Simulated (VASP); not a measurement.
# Sb2Os (Pnnm) in VASP: single point with PBE

Aim: the single point of Sb2Os with PBE.

Program: VASP 6.6.1. These are calculated values, not measurements. Logs are shortened: lines on timing, memory, paths and dates and some standing lists are left out, and cuts for length are marked.

## Step 1: The crystal as given

It takes space group Pnnm (No. 58, orthorhombic). The conventional cell has a = 5.938 Å, b = 6.696 Å, c = 3.204 Å, α = 90.00°, β = 90.00°, γ = 90.00°. Sb (site symmetry m) has 3 Os at 2.63 to 2.66 Å and 1 Sb at 2.86 Å as nearest neighbours. Os (site symmetry 2/m) has 6 Sb at 2.63 to 2.66 Å as nearest neighbours.

## Step 2: Single point, PBE

Input file INCAR:

```
SYSTEM = Sb2Os
ALGO = Fast ; EDIFF = 1E-6
ENCUT = 520 ; GGA = PE
ISIF = 2 ; ISMEAR = -1
LASPH = .TRUE. ; LCHARG = .FALSE.
LREAL = .FALSE. ; LWAVE = .FALSE.
NBANDS = 27 ; NELM = 100
PREC = Accurate ; SIGMA = 0.03
```

Input file KPOINTS:

```
k-points
0
G
  5 4 9
  0 0 0
```

Input file POSCAR:

```
Sb2Os
1.0
    5.9381000000      0.0000000000      0.0000000000
    0.0000000000      6.6961000000      0.0000000000
    0.0000000000      0.0000000000      3.2044000000
Sb Os
4 2
Direct
    0.1804500000      0.3588900000      0.0000000000
    0.8195500000      0.6411100000      0.0000000000
    0.6804500000      0.1411100000      0.5000000000
    0.3195500000      0.8588900000      0.5000000000
    0.0000000000      0.0000000000      0.0000000000
    0.5000000000      0.5000000000      0.5000000000
```

Potentials or basis: VASP PAW PBE potentials, release 64 (Sb, Os).

Run with:

```
$ cat potpaw_PBE.64/Sb/POTCAR potpaw_PBE.64/Os/POTCAR > POTCAR
$ mpirun -np 1 vasp_std > vasp.out
```

OUTCAR:

```text
SYSTEM = Sb2Os
   EDIFF = 1E-6
   ENCUT = 520
   GGA = PE
   ISIF = 2
   ISMEAR = -1
   LASPH = .TRUE.
   LREAL = .FALSE.
   NELM = 100
   PREC = Accurate

 ion  position               nearest neighbor table
   1  0.180  0.359  0.000-   5 2.63   6 2.66   6 2.66   2 2.86   3 3.68   3 3.68   3 3.68   3 3.68

   2  0.820  0.641  0.000-   5 2.63   6 2.66   6 2.66   1 2.86   4 3.68   4 3.68   4 3.68   4 3.68

   3  0.680  0.141  0.500-   6 2.63   5 2.66   5 2.66   4 2.86   1 3.68   1 3.68   1 3.68   1 3.68

   4  0.320  0.859  0.500-   6 2.63   5 2.66   5 2.66   3 2.86   2 3.68   2 3.68   2 3.68   2 3.68

   5  0.000  0.000  0.000-   1 2.63   2 2.63   3 2.66   4 2.66   3 2.66   4 2.66
   6  0.500  0.500  0.500-   3 2.63   4 2.63   1 2.66   2 2.66   1 2.66   2 2.66

  LATTYP: Found a simple orthorhombic cell.
 ALAT       =     3.2044000000
 B/A-ratio  =     1.8531082262
 C/A-ratio  =     2.0896579703

  Lattice vectors:

 A1 = (   0.0000000000,   0.0000000000,   3.2044000000)
 A2 = (   5.9381000000,   0.0000000000,   0.0000000000)
 A3 = (   0.0000000000,   6.6961000000,   0.0000000000)

Analysis of symmetry for initial positions (statically):
=====================================================================
 Subroutine PRICEL returns:
 Original cell was already a primitive cell.

 Routine SETGRP: Setting up the symmetry group for a
 simple orthorhombic supercell.

 Subroutine GETGRP returns: Found  8 space group operations
 (whereof  4 operations were pure point group operations)
 out of a pool of  8 trial point group operations.

The static configuration has the point symmetry C_2h.
 The point group associated with its full space group is D_2h.

Analysis of symmetry for dynamics (positions and initial velocities):
=====================================================================
 Subroutine PRICEL returns:
 Original cell was already a primitive cell.

 Routine SETGRP: Setting up the symmetry group for a
 simple orthorhombic supercell.

 Subroutine GETGRP returns: Found  8 space group operations
 (whereof  4 operations were pure point group operations)
 out of a pool of  8 trial point group operations.

The dynamic configuration has the point symmetry C_2h.
 The point group associated with its full space group is D_2h.

 Subroutine INISYM returns: Found  8 space group operations
 (whereof  4 operations are pure point group operations),
 and found     1 'primitive' translations

[... 104 lines left out ...]
   EDIFFG = 0.1E-04   stopping-criterion for IOM
   NSW    =      0    number of steps for IOM
   IBRION =     -1    ionic relax: 0-MD 1-quasi-New 2-CG
   NFREE  =      0    steps in history (QN), initial steepest desc. (CG)
   ISIF   =      2    stress and relaxation
   ISYM   =      2    0-nonsym 1-usesym 2-fastsym
   POTIM  = 0.5000    time-step for ionic-motion
   TEBEG  =    0.0;   TEEND  =   0.0 temperature during run
   PSTRESS=    0.0 pullay stress
   NELECT =      36.0000    total number of electrons
   NUPDOWN=      -1.0000    fix difference up-down
   EMIN   =  10.00;   EMAX   =-10.00  energy-range for DOS
   EFERMI =   0.00;   METHOD = LEGACY
   ISMEAR =    -1;   SIGMA  =   0.03  broadening in eV -4-tet -1-fermi 0-gaus
   EFERMI_NEDOS =   21; number of points for ismear=-14 and -15
   IALGO  =     68    algorithm
   IMIX   =      4    mixing-type and parameters
     AMIX     =   0.40;   BMIX     =  1.00
     AMIX_MAG =   1.60;   BMIX_MAG =  1.00
  volume/ion in A,a.u.               =      21.24       143.31
  Fermi-wavevector in a.u.,A,eV,Ry     =   1.074246  2.030030 15.701174  1.154004
  Thomas-Fermi vector in A             =   2.210068
   LORBIT       =      0    0 simple, 1 ext, 2 COOP (PROOUT), +10 PAW based schemes
   GGA     = PE    functional components
   LHFCALC =     F    Hartree Fock is set to
   AEXX    =    0.0000 exact exchange contribution
   IVDW    =     0    specifies the selected vdW correction
   LEPSILON=     F    determine dielectric tensor
   LRPA    =     F    only Hartree local field effects (RPA)
 non-spin polarized calculation
 RMM-DIIS sequential band-by-band and
  energy-cutoff  :      520.00
  volume of cell :      127.41
 maximum number of plane-waves:      3457
 NGX is ok and might be reduce to    48
   NGX = 23   NGY = 25   NGZ = 11

 number of electron      36.0000001 magnetization

 Free energy of the ion-electron system (eV)
  ---------------------------------------------------
  ext. energy  EPLUGINS =         0.00000000
  ---------------------------------------------------
  free energy    TOTEN  =       -39.05281278 eV

  energy without entropy =      -39.05280748  energy(sigma->0) =      -39.05281013

 E-fermi :   8.9160     XC(G=0): -11.2535

 val. band max:        8.6275998164   @ k =   0.0000   0.5000   0.2222
 cond. band min:       9.1523837030   @ k =   0.0000   0.0000   0.2222
 fundamental gap:      0.5247838865
 Fermi energy:         8.9159615625

 k-point     1 :       0.0000    0.0000    0.0000
  band No.  band energies     occupation
      1      -3.9120      2.00000
      2      -1.7164      2.00000
      3      -0.6714      2.00000
      4      -0.2423      2.00000
      5       2.2484      2.00000
      6       3.2861      2.00000
[... 709 lines left out ...]
     26      13.6823      0.00000
     27      14.4803      0.00000

 [... further k-points ...]

------------------------ aborting loop because EDIFF is reached ----------------------------------------

  FORCE on cell =-STRESS in cart. coord.  units (eV):
  Direction    XX          YY          ZZ          XY          YZ          ZX
  --------------------------------------------------------------------------------------
  -------------------------------------------------------------------------------------
  Total        4.6574262      3.6971151      3.9627570      0.0000000      0.0000000      0.0000000
  in kB       58.5653039     46.4897693     49.8301118      0.0000000      0.0000000      0.0000000
  external PRESSURE =      51.6283950 kB  Pullay stress =       0.0000000 kB

 VOLUME and BASIS-vectors are now :
 -----------------------------------------------------------------------------
  energy-cutoff  :      520.00
  volume of cell :      127.41
      direct lattice vectors                 reciprocal lattice vectors
     5.938100000  0.000000000  0.000000000     0.168404035  0.000000000  0.000000000
     0.000000000  6.696100000  0.000000000     0.000000000  0.149340661  0.000000000
     0.000000000  0.000000000  3.204400000     0.000000000  0.000000000  0.312070903

 POSITION                                       TOTAL-FORCE (eV/Angst)
 -----------------------------------------------------------------------------------
      1.07153      2.40316      0.00000        -0.049774     -0.156443     -0.000000
      4.86657      4.29294      0.00000         0.049774      0.156443      0.000000
      4.04058      0.94489      1.60220        -0.049774      0.156443     -0.000000
      1.89752      5.75121      1.60220         0.049774     -0.156443      0.000000
      0.00000      0.00000      0.00000         0.000000      0.000000      0.000000
      2.96905      3.34805      1.60220         0.000000      0.000000      0.000000
 -----------------------------------------------------------------------------------
    total drift:                               -0.000000     -0.000000     -0.000000

  FREE ENERGIE OF THE ION-ELECTRON SYSTEM (eV)
  ---------------------------------------------------
  free  energy   TOTEN  =       -39.0528127814 eV

  energy  without entropy=      -39.0528074813  energy(sigma->0) =      -39.05281013
```

OSZICAR:

```text
N       E                     dE             d eps       ncg     rms          rms(c)
DAV:   1     0.211824634176E+03    0.21182E+03   -0.13706E+04  2430   0.114E+03
DAV:   2    -0.195628289133E+02   -0.23139E+03   -0.21768E+03  2801   0.275E+02
DAV:   3    -0.394910388960E+02   -0.19928E+02   -0.19415E+02  3183   0.797E+01
DAV:   4    -0.399358293648E+02   -0.44479E+00   -0.44175E+00  2906   0.124E+01
DAV:   5    -0.399432294679E+02   -0.74001E-02   -0.73882E-02  3073   0.172E+00    0.162E+01
RMM:   6    -0.393119270076E+02    0.63130E+00   -0.80659E-01  2465   0.462E+00    0.709E+00
RMM:   7    -0.390756588476E+02    0.23627E+00   -0.41146E-01  2519   0.378E+00    0.381E+00
RMM:   8    -0.390503423146E+02    0.25317E-01   -0.23788E-01  2732   0.277E+00    0.436E-01
RMM:   9    -0.390515302780E+02   -0.11880E-02   -0.35181E-02  2820   0.160E+00    0.644E-01
RMM:  10    -0.390526728316E+02   -0.11426E-02   -0.10812E-02  2944   0.479E-01    0.357E-01
RMM:  11    -0.390534022512E+02   -0.72942E-03   -0.33580E-03  2649   0.472E-01    0.568E-01
RMM:  12    -0.390528370018E+02    0.56525E-03   -0.79438E-04  2757   0.221E-01    0.201E-01
RMM:  13    -0.390528273771E+02    0.96247E-05   -0.28076E-04  2871   0.703E-02    0.147E-01
RMM:  14    -0.390528275596E+02   -0.18251E-06   -0.24165E-05  3019   0.285E-02    0.998E-02
RMM:  15    -0.390528137461E+02    0.13813E-04   -0.26964E-05  2793   0.250E-02    0.514E-02
RMM:  16    -0.390528127861E+02    0.96008E-06   -0.10354E-05  2550   0.141E-02    0.406E-02
RMM:  17    -0.390528127814E+02    0.46500E-08   -0.99535E-07  1588   0.623E-03
   1 F= -.39052813E+02 E0= -.39052810E+02  d E =-.530014E-05
```

stdout:

```text
POSCAR found type information on POSCAR SbOs
 POSCAR found :  2 types and       6 ions
 scaLAPACK will be used
 LDA part: xc-table for (Slater+PW92), standard interpolation
 POSCAR, INCAR and KPOINTS ok, starting setup
 FFT: planning ... GRIDC
 FFT: planning ... GRID_SOFT
 FFT: planning ... GRID
 WAVECAR not read
 entering main loop
```

Run time: 2.5 min. Hardware: 1 thread of Intel Xeon Platinum 8259CL at 2.50GHz (Skylake/Cascade Lake), shared host; peak memory 0.31 GiB.

What came out:

| Property | Result |
| --- | --- |
| Free energy | -39.0528 eV |
| Pressure | 5.2 GPa |
| Largest force | 0.164 eV/Å |
| Band gap on the k mesh | 0.52 eV, indirect (least direct gap 0.86 eV) |

Forces in eV/Å, atoms in the order of the input:
```
Sb  -0.050 -0.156  0.000
Sb   0.050  0.156  0.000
Sb  -0.050  0.156  0.000
Sb   0.050 -0.156  0.000
Os   0.000  0.000  0.000
Os   0.000  0.000  0.000
```

Caveat: spin-orbit coupling is left out, which moves the levels of the heavy elements; an odd mesh through Γ misses points on the zone boundary, where band edges often lie.
